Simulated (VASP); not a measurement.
# CaF2 (Fluorite): GW quasiparticle gap, part 4 of 5

Aim: the quasiparticle gap of CaF2 (Fluorite), and what it costs to get it. The cell is of the fluorite type, one of the forms listed for this formula. The start is a cell from a database of measured crystal structures.

VASP 6.6.1, plane waves and PAW; the level of theory is named at each step.

So far, quasiparticle gap on the mesh (eV): step 4 (evGW0, evGW0 on PBE) 11.2; step 5 (evGW, evGW on PBE) 12.3. Also gap on the k-mesh (eV): step 3 (empty bands, functional PBE) 7.30.

## (6) QPGW0

This step: QPGW0 on PBE; plane waves and PAW (Ca_sv_GW, F_GW) (VASP 6.6.1).

Here the orbitals are updated too, by diagonalising a Hermitian self-energy in the bands up to NBANDSGW.

The input, INCAR:

```
SYSTEM = CaF2
PREC = Accurate
ENCUT = 520
ISMEAR = 0
SIGMA = 0.01
LREAL = .FALSE.
GGA = PE
NBANDS = 264
ALGO = QPGW0
NELMGW = 4
ENCUTGW = 200
NOMEGA = 64
PRECFOCK = Fast
NBANDSGW = 32
LWAVE = .FALSE.
LCHARG = .FALSE.
```

The input, POSCAR:

```
CaF2
1.0
    0.0000000000      2.7310000000      2.7310000000
    2.7310000000      0.0000000000      2.7310000000
    2.7310000000      2.7310000000      0.0000000000
Ca F
1 2
Direct
    0.0000000000      0.0000000000      0.0000000000
    0.7500000000      0.7500000000      0.7500000000
    0.2500000000      0.2500000000      0.2500000000
```

The input, KPOINTS:

```
Automatic mesh
0
Gamma
4 4 4
0 0 0
```

The projector-augmented-wave data sets are Ca_sv_GW and F_GW (PBE family, release 64).

Run with:

```bash
mpirun -np 8 vasp_std
```

The log of the run:

```text
[banner, memory and clock lines left out]
running    8 mpi-ranks, on    1 nodes
 distrk:  each k-point on    8 cores,    1 groups
 distr:  one band on    1 cores,    8 groups

 POSCAR found type information on POSCAR CaF
 POSCAR found :  2 types and       3 ions
 [... a notice as in an earlier step ...]

 [... a notice as in an earlier step ...]

 LDA part: xc-table for (Slater+PW92), standard interpolation
 found WAVECAR, reading the header
 POSCAR, INCAR and KPOINTS ok, starting setup
 FFT: planning ... GRIDC
 FFT: planning ... GRID_SOFT
 FFT: planning ... GRID
 reading WAVECAR
 the WAVECAR file was read successfully
 initial charge from wavefunction
 available memory per node:     31.13 GB, setting MAXMEM to     31880

 The Fermi energy was updated, please check that it is located mid-gap
 values below the HOMO (VB) or above the LUMO (CB) will cause erroneous energies
 E-fermi :   4.6391

 calculate exact exchange contribution
 the WAVEDER file was read successfully
energies w=
    0.000    0.000    0.937    0.000    1.872    0.000    2.802    0.000
    3.727    0.000    4.643    0.000    5.551    0.000    6.448    0.000
    7.334    0.000    8.208    0.000    9.071    0.000    9.921    0.000
   10.760    0.000   11.587    0.000   12.404    0.000   13.212    0.000
   14.011    0.000   14.803    0.000   15.589    0.000   16.370    0.000
   17.148    0.000   17.925    0.000   18.702    0.000   19.481    0.000
   20.263    0.000   21.052    0.000   21.849    0.000   22.656    0.000
   23.475    0.000   24.310    0.000   25.163    0.000   26.037    0.000
   26.936    0.000   27.863    0.000   28.822    0.000   29.818    0.000
   30.857    0.000   31.944    0.000   33.085    0.000   34.290    0.000
   35.565    0.000   36.923    0.000   38.373    0.000   39.932    0.000
   41.616    0.000   43.444    0.000   45.441    0.000   47.637    0.000
   50.067    0.000   52.776    0.000   55.822    0.000   59.276    0.000
   63.231    0.000   67.811    0.000   73.181    0.000   79.567    0.000
   87.292    0.000   96.824    0.000  108.876    0.000  124.590    0.000
  145.909    0.000  176.434    0.000  223.680    0.000  306.369    0.000
 responsefunction array rank=     272
 LDA part: xc-table for (Slater+PW92), standard interpolation

 min. memory requirement per mpi rank    322.2 MB, per node   2577.8 MB

 allocating   8 responsefunctions rank=   272
 shmem allocating  64 responsefunctions rank=   272
 response function shared by NCSHMEM nodes    1
 Doing            8  frequencies on each core in blocks of           64
NQ=   1    0.0000    0.0000    0.0000,
|.........|.........|.........|.........|.........|.........|.........|.........
 performed        522000 updates of chi_q(r,r)
 total number of BLAS operations        280.26 Gflops
NQ=   2    0.2500    0.0000    0.0000,
|.........|.........|.........|.........|.........|.........|.........|.........
 performed       1652000 updates of chi_q(r,r)
 total number of BLAS operations        929.83 Gflops
NQ=   3    0.5000    0.0000    0.0000,
|.........|.........|.........|.........|.........|.........|.........|.........
 performed       2478000 updates of chi_q(r,r)
 total number of BLAS operations       1397.60 Gflops
NQ=   4    0.2500    0.2500    0.0000,
|.........|.........|.........|.........|.........|.........|.........|.........
 performed       3490000 updates of chi_q(r,r)
 total number of BLAS operations       1936.62 Gflops
NQ=   5    0.5000    0.2500    0.0000,
|.........|.........|.........|.........|.........|.........|.........|.........
 performed       4890000 updates of chi_q(r,r)
 total number of BLAS operations       2659.63 Gflops
NQ=   6   -0.2500    0.2500    0.0000,
|.........|.........|.........|.........|.........|.........|.........|.........
 performed       6121000 updates of chi_q(r,r)
 total number of BLAS operations       3346.48 Gflops
NQ=   7    0.5000    0.5000    0.0000,
|.........|.........|.........|.........|.........|.........|.........|.........
 performed       6879000 updates of chi_q(r,r)
 total number of BLAS operations       3738.11 Gflops
NQ=   8   -0.2500    0.5000    0.2500,
|.........|.........|.........|.........|.........|.........|.........|.........
 performed       7908000 updates of chi_q(r,r)
 total number of BLAS operations       4311.91 Gflops
 resolving degeneracies of screened two electron integrals

 calculate QP shifts <psi_nk| G(iteration)W_0 |psi_nk>: iteration 1

 QP shifts <psi_nk| G(iteration)W_0 |psi_nk>: iteration 1
 NQ=           1  operations          48
 NQ=           2  operations           6
 NQ=           3  operations          12
 NQ=           4  operations           8
 NQ=           5  operations           2
 NQ=           6  operations           4
 NQ=           7  operations          16
 NQ=           8  operations           8
 allocating   8 responsefunctions rank=   272
 shmem allocating  64 responsefunctions rank=   272
 response function shared by NCSHMEM nodes    1
 Doing            8  frequencies on each core in blocks of           64
NQ=   1    0.0000    0.0000    0.0000,
|.........|.........|.........|.........|.........|.........|.........|.........
 performed        522000 updates of chi_q(r,r)
 total number of BLAS operations        280.26 Gflops
NQ=   2    0.2500    0.0000    0.0000,
|.........|.........|.........|.........|.........|.........|.........|.........
 performed       1652000 updates of chi_q(r,r)
 total number of BLAS operations        929.83 Gflops
NQ=   3    0.5000    0.0000    0.0000,
|.........|.........|.........|.........|.........|.........|.........|.........
 performed       2478000 updates of chi_q(r,r)
 total number of BLAS operations       1397.60 Gflops
NQ=   4    0.2500    0.2500    0.0000,
|.........|.........|.........|.........|.........|.........|.........|.........
 performed       3490000 updates of chi_q(r,r)
 total number of BLAS operations       1936.62 Gflops
NQ=   5    0.5000    0.2500    0.0000,
|.........|.........|.........|.........|.........|.........|.........|.........
 performed       4890000 updates of chi_q(r,r)
 total number of BLAS operations       2659.63 Gflops
NQ=   6   -0.2500    0.2500    0.0000,
|.........|.........|.........|.........|.........|.........|.........|.........
 performed       6121000 updates of chi_q(r,r)
 total number of BLAS operations       3346.48 Gflops
NQ=   7    0.5000    0.5000    0.0000,
|.........|.........|.........|.........|.........|.........|.........|.........
 performed       6879000 updates of chi_q(r,r)
 total number of BLAS operations       3738.11 Gflops
NQ=   8   -0.2500    0.5000    0.2500,
|.........|.........|.........|.........|.........|.........|.........|.........
 performed       7908000 updates of chi_q(r,r)
 total number of BLAS operations       4311.91 Gflops
 resolving degeneracies of screened two electron integrals

 QP shifts <psi_nk| G(iteration)W_0 |psi_nk>: iteration 2
 NQ=           1  operations          48
 NQ=           2  operations           6
 NQ=           3  operations          12
 NQ=           4  operations           8
 NQ=           5  operations           2
 NQ=           6  operations           4
 NQ=           7  operations          16
 NQ=           8  operations           8
 allocating   8 responsefunctions rank=   272
 shmem allocating  64 responsefunctions rank=   272
 response function shared by NCSHMEM nodes    1
 Doing            8  frequencies on each core in blocks of           64
NQ=   1    0.0000    0.0000    0.0000,
|.........|.........|.........|.........|.........|.........|.........|.........
 performed        522000 updates of chi_q(r,r)
 total number of BLAS operations        280.26 Gflops
NQ=   2    0.2500    0.0000    0.0000,
|.........|.........|.........|.........|.........|.........|.........|.........
 performed       1652000 updates of chi_q(r,r)
 total number of BLAS operations        929.83 Gflops
NQ=   3    0.5000    0.0000    0.0000,
|.........|.........|.........|.........|.........|.........|.........|.........
 performed       2478000 updates of chi_q(r,r)
 total number of BLAS operations       1397.60 Gflops
NQ=   4    0.2500    0.2500    0.0000,
|.........|.........|.........|.........|.........|.........|.........|.........
 performed       3490000 updates of chi_q(r,r)
 total number of BLAS operations       1936.62 Gflops
NQ=   5    0.5000    0.2500    0.0000,
|.........|.........|.........|.........|.........|.........|.........|.........
 performed       4890000 updates of chi_q(r,r)
 total number of BLAS operations       2659.63 Gflops
NQ=   6   -0.2500    0.2500    0.0000,
|.........|.........|.........|.........|.........|.........|.........|.........
 performed       6121000 updates of chi_q(r,r)
 total number of BLAS operations       3346.48 Gflops
NQ=   7    0.5000    0.5000    0.0000,
|.........|.........|.........|.........|.........|.........|.........|.........
 performed       6879000 updates of chi_q(r,r)
 total number of BLAS operations       3738.11 Gflops
NQ=   8   -0.2500    0.5000    0.2500,
|.........|.........|.........|.........|.........|.........|.........|.........
 performed       7908000 updates of chi_q(r,r)
 total number of BLAS operations       4311.91 Gflops
 resolving degeneracies of screened two electron integrals

 QP shifts <psi_nk| G(iteration)W_0 |psi_nk>: iteration 3
 NQ=           1  operations          48
 NQ=           2  operations           6
 NQ=           3  operations          12
 NQ=           4  operations           8
 NQ=           5  operations           2
 NQ=           6  operations           4
 NQ=           7  operations          16
 NQ=           8  operations           8
 allocating   8 responsefunctions rank=   272
 shmem allocating  64 responsefunctions rank=   272
 response function shared by NCSHMEM nodes    1
 Doing            8  frequencies on each core in blocks of           64
NQ=   1    0.0000    0.0000    0.0000,
|.........|.........|.........|.........|.........|.........|.........|.........
 performed        522000 updates of chi_q(r,r)
 total number of BLAS operations        280.26 Gflops
NQ=   2    0.2500    0.0000    0.0000,
|.........|.........|.........|.........|.........|.........|.........|.........
 performed       1652000 updates of chi_q(r,r)
 total number of BLAS operations        929.83 Gflops
NQ=   3    0.5000    0.0000    0.0000,
|.........|.........|.........|.........|.........|.........|.........|.........
 performed       2478000 updates of chi_q(r,r)
 total number of BLAS operations       1397.60 Gflops
NQ=   4    0.2500    0.2500    0.0000,
|.........|.........|.........|.........|.........|.........|.........|.........
 performed       3490000 updates of chi_q(r,r)
 total number of BLAS operations       1936.62 Gflops
NQ=   5    0.5000    0.2500    0.0000,
|.........|.........|.........|.........|.........|.........|.........|.........
 performed       4890000 updates of chi_q(r,r)
 total number of BLAS operations       2659.63 Gflops
NQ=   6   -0.2500    0.2500    0.0000,
|.........|.........|.........|.........|.........|.........|.........|.........
 performed       6121000 updates of chi_q(r,r)
 total number of BLAS operations       3346.48 Gflops
NQ=   7    0.5000    0.5000    0.0000,
|.........|.........|.........|.........|.........|.........|.........|.........
 performed       6879000 updates of chi_q(r,r)
 total number of BLAS operations       3738.11 Gflops
NQ=   8   -0.2500    0.5000    0.2500,
|.........|.........|.........|.........|.........|.........|.........|.........
 performed       7908000 updates of chi_q(r,r)
 total number of BLAS operations       4311.91 Gflops
 resolving degeneracies of screened two electron integrals

 QP shifts <psi_nk| G(iteration)W_0 |psi_nk>: iteration 4
 NQ=           1  operations          48
 NQ=           2  operations           6
 NQ=           3  operations          12
 NQ=           4  operations           8
 NQ=           5  operations           2
 NQ=           6  operations           4
 NQ=           7  operations          16
 NQ=           8  operations           8
 entering main loop
```

Wall time 4.4 min (8 MPI ranks of Intel Xeon 6975P-C (Granite Rapids), shared host); peak memory 3.2 GiB; 35 min of CPU time.

OUTCAR, selected parts (step 6):

```text
   NELECT =      24.0000    total number of electrons

 E-fermi :   4.6391

 QP shifts <psi_nk| G(iteration)W_0 |psi_nk>: iteration 1
 k-point   1 :       0.0000    0.0000    0.0000
  band No. DFT-energies  QP-energies  QP-e(diag)   sigma(DFT)    Z            occupation
    ...
      9      -1.1117      -3.6311      -3.5843      -4.2935       0.7771       2.0000
     10       0.7390      -1.5676      -1.5341      -2.1511       0.7865       2.0000
     11       0.7390      -1.5676      -1.5341      -2.1511       0.7865       2.0000
     12       0.7390      -1.5676      -1.5341      -2.1511       0.7865       2.0000
     13       8.2874       9.2182       9.2537       9.3888       0.8773       0.0000
     14      10.1642      12.9462      13.1547      13.7211       0.8408       0.0000
     15      10.1642      12.9462      13.1547      13.7211       0.8408       0.0000
     16      12.2203      15.6840      15.7746      16.5638       0.8183       0.0000
    ...

     32      36.6907      36.6907      36.6907      36.6907       1.0000       0.0000

 k-point   2 :       0.2500    0.0000    0.0000
  band No. DFT-energies  QP-energies  QP-e(diag)   sigma(DFT)    Z            occupation
    ...
      9      -0.6868      -3.1743      -3.1407      -3.8328       0.7800       2.0000
     10       0.1797      -2.1868      -2.1724      -2.8203       0.7840       2.0000
     11       0.4831      -1.8496      -1.8217      -2.4537       0.7848       2.0000
     12       0.4831      -1.8496      -1.8217      -2.4537       0.7848       2.0000
     13       9.5872      10.6969      10.7960      10.9777       0.8693       0.0000
     14      10.2742      13.0954      13.2635      13.8426       0.8377       0.0000
     15      10.2742      13.0954      13.2635      13.8426       0.8377       0.0000
     16      11.8355      15.0838      15.1713      15.8755       0.8257       0.0000
    ...

     32      35.8517      35.8517      35.8517      35.8517       1.0000       0.0000

 QP shifts <psi_nk| G(iteration)W_0 |psi_nk>: iteration 2
 k-point   1 :       0.0000    0.0000    0.0000
  band No. DFT-energies  QP-energies  QP-e(diag)   sigma(DFT)    Z            occupation
    ...
      9      -3.6311      -4.2553      -4.2486      -4.4242       0.7786       2.0000
     10      -1.5676      -2.1519      -2.1456      -2.3011       0.7879       2.0000
     11      -1.5676      -2.1519      -2.1456      -2.3011       0.7879       2.0000
     12      -1.5676      -2.1519      -2.1456      -2.3011       0.7879       2.0000
     13       9.2182       9.2540       9.2544       9.2593       0.8823       0.0000
     14      12.9462      13.2301      13.2898      13.3470       0.8573       0.0000
     15      12.9462      13.2301      13.2898      13.3470       0.8573       0.0000
     16      15.6840      16.0241      16.1843      16.2926       0.8221       0.0000
    ...

 QP shifts <psi_nk| G(iteration)W_0 |psi_nk>: iteration 3
 k-point   1 :       0.0000    0.0000    0.0000
  band No. DFT-energies  QP-energies  QP-e(diag)   sigma(DFT)    Z            occupation
    ...
      9      -4.2553      -4.4889      -4.4773      -4.5404       0.7788       2.0000
     10      -2.1519      -2.3980      -2.3956      -2.4608       0.7891       2.0000
     11      -2.1519      -2.3980      -2.3956      -2.4608       0.7891       2.0000
     12      -2.1519      -2.3980      -2.3956      -2.4608       0.7891       2.0000
     13       9.2540       9.2612       9.2542       9.2543       0.8811       0.0000
     14      13.2301      13.2029      13.2979      13.3097       0.8514       0.0000
     15      13.2301      13.2029      13.2979      13.3097       0.8514       0.0000
     16      16.0241      16.0042      16.1578      16.1868       0.8221       0.0000
    ...

 QP shifts <psi_nk| G(iteration)W_0 |psi_nk>: iteration 4
 k-point   1 :       0.0000    0.0000    0.0000
  band No. DFT-energies  QP-energies  QP-e(diag)   sigma(DFT)    Z            occupation
    ...
      9      -4.4889      -4.5647      -4.5548      -4.5736       0.7788       2.0000
     10      -2.3980      -2.4927      -2.4901      -2.5148       0.7888       2.0000
     11      -2.3980      -2.4927      -2.4901      -2.5148       0.7888       2.0000
     12      -2.3980      -2.4927      -2.4901      -2.5148       0.7888       2.0000
     13       9.2612       9.2785       9.2718       9.2732       0.8815       0.0000
     14      13.2029      13.1814      13.2785      13.2920       0.8485       0.0000
     15      13.2029      13.1814      13.2785      13.2920       0.8485       0.0000
     16      16.0042      15.9813      16.1078      16.1302       0.8223       0.0000
    ...

[... 16 parts as in an earlier step ...]

[... 29 further parts left out ...]
```

Numbers from this step:

- quasiparticle gap on the mesh: 11.43 eV
- smallest direct quasiparticle gap on the mesh: 11.77 eV

QP gap by iteration, by row:

```csv
iteration,gap (eV),direct gap (eV)
1,10.44,10.79
2,11.05,11.41
3,11.31,11.66
4,11.43,11.77
```

GW takes the gap from 7.297 to 11.431 eV. That is +254 meV against evGW0 on PBE. The last pass still moved it by +118 meV. The value holds for 264 bands, ENCUTGW = 200 eV and this mesh, and isn't shown to be converged in them.

## (7) Orbitals for another starting point

This step: PBE; plane waves and PAW (Ca_sv_GW, F_GW) (VASP 6.6.1).

A hybrid converges faster from good orbitals, so a cheap PBE run writes WAVECAR first.

The input, INCAR:

```
SYSTEM = CaF2
PREC = Accurate
ENCUT = 520
EDIFF = 1E-05
NELM = 100
ISMEAR = 0
SIGMA = 0.01
LREAL = .FALSE.
ALGO = Normal
GGA = PE
NBANDS = 18
LORBIT = 11
LWAVE = .TRUE.
LCHARG = .FALSE.
KPAR = 8
```

POSCAR is that of step 6.

KPOINTS is that of step 6.

Run with:

```bash
mpirun -np 8 vasp_std
```

The log of the run:

```text
[banner, memory and clock lines left out]
running    8 mpi-ranks, on    1 nodes
 distrk:  each k-point on    1 cores,    8 groups
 distr:  one band on    1 cores,    1 groups

 POSCAR found type information on POSCAR CaF
 POSCAR found :  2 types and       3 ions
 [... a notice as in an earlier step ...]

 LDA part: xc-table for (Slater+PW92), standard interpolation
 POSCAR, INCAR and KPOINTS ok, starting setup
 FFT: planning ... GRIDC
 FFT: planning ... GRID_SOFT
 FFT: planning ... GRID
 WAVECAR not read
 entering main loop
       N       E                     dE             d eps       ncg     rms          rms(c)
[... 11 cycles as in an earlier step ...]
DAV:  12    -0.223030634177E+02   -0.39891E-05   -0.20193E-05   278   0.424E-02
   1 F= -.22303063E+02 E0= -.22303063E+02  d E =-.332974-121
 writing wavefunctions
```

Wall time 2.2 s (8 MPI ranks); peak memory 1.3 GiB; 12 s of CPU time.

OUTCAR, selected parts (step 7):

```text
   NELECT =      24.0000    total number of electrons

 E-fermi :   1.1549

 k-point     1 :       0.0000    0.0000    0.0000
  band No.  band energies     occupation
    ...
      8      -1.1122      2.00000
      9      -1.1122      2.00000
     10       0.7385      2.00000
     11       0.7385      2.00000
     12       0.7385      2.00000
     13       8.2855      0.00000
     14      10.1634      0.00000
     15      10.1634      0.00000
     16      12.2193      0.00000
     17      12.2193      0.00000
    ...

  Total       -0.2930277     -0.2930277     -0.2930277      0.0000000      0.0000000      0.0000000
  in kB      -11.5245561    -11.5245561    -11.5245561      0.0000000      0.0000000      0.0000000
  external PRESSURE =     -11.5245561 kB  Pullay stress =       0.0000000 kB

 POSITION                                       TOTAL-FORCE (eV/Angst)
 -----------------------------------------------------------------------------------
      0.00000      0.00000      0.00000         0.000000      0.000000      0.000000
      4.09650      4.09650      4.09650        -0.000000     -0.000000     -0.000000
      1.36550      1.36550      1.36550         0.000000      0.000000      0.000000
 -----------------------------------------------------------------------------------
    total drift:                                0.000000     -0.000000      0.000000

  FREE ENERGIE OF THE ION-ELECTRON SYSTEM (eV)
  ---------------------------------------------------
  free  energy   TOTEN  =       -22.3030634177 eV

  energy  without entropy=      -22.3030634177  energy(sigma->0) =      -22.30306342

[... 8 parts as in an earlier step ...]

[... 9 further parts left out ...]
```

This step gave:

```yaml
fermi_energy: 1.155 eV
pressure: -1.152 GPa
gap_on_the_k_mesh: 7.295 eV
least_direct_gap_on_the_k_mesh: 7.547 eV
```

The run ends at a pressure of -1.15 GPa.

[end of part 4 of 5]

[Lines on the potential files, build, host, timing and source positions are cut from VASP's logs without a mark.]

[Logs are printed without paths, hosts, clocks, repeated set-up lines and the standing remarks that a program may print on its own settings, such as how far it seeks lower states.]

[Hosts, paths, dates, database ids (printed as entryN), source tags and the programs' standing remarks are cut or masked in the printed files.]

[Pressures printed for these runs are not shown converged in the cutoff: they can be off by several GPa and have the wrong sign.]

[In band tables of VASP the shares of atoms and orbitals are scaled to a sum of 1 inside the atoms' spheres.]
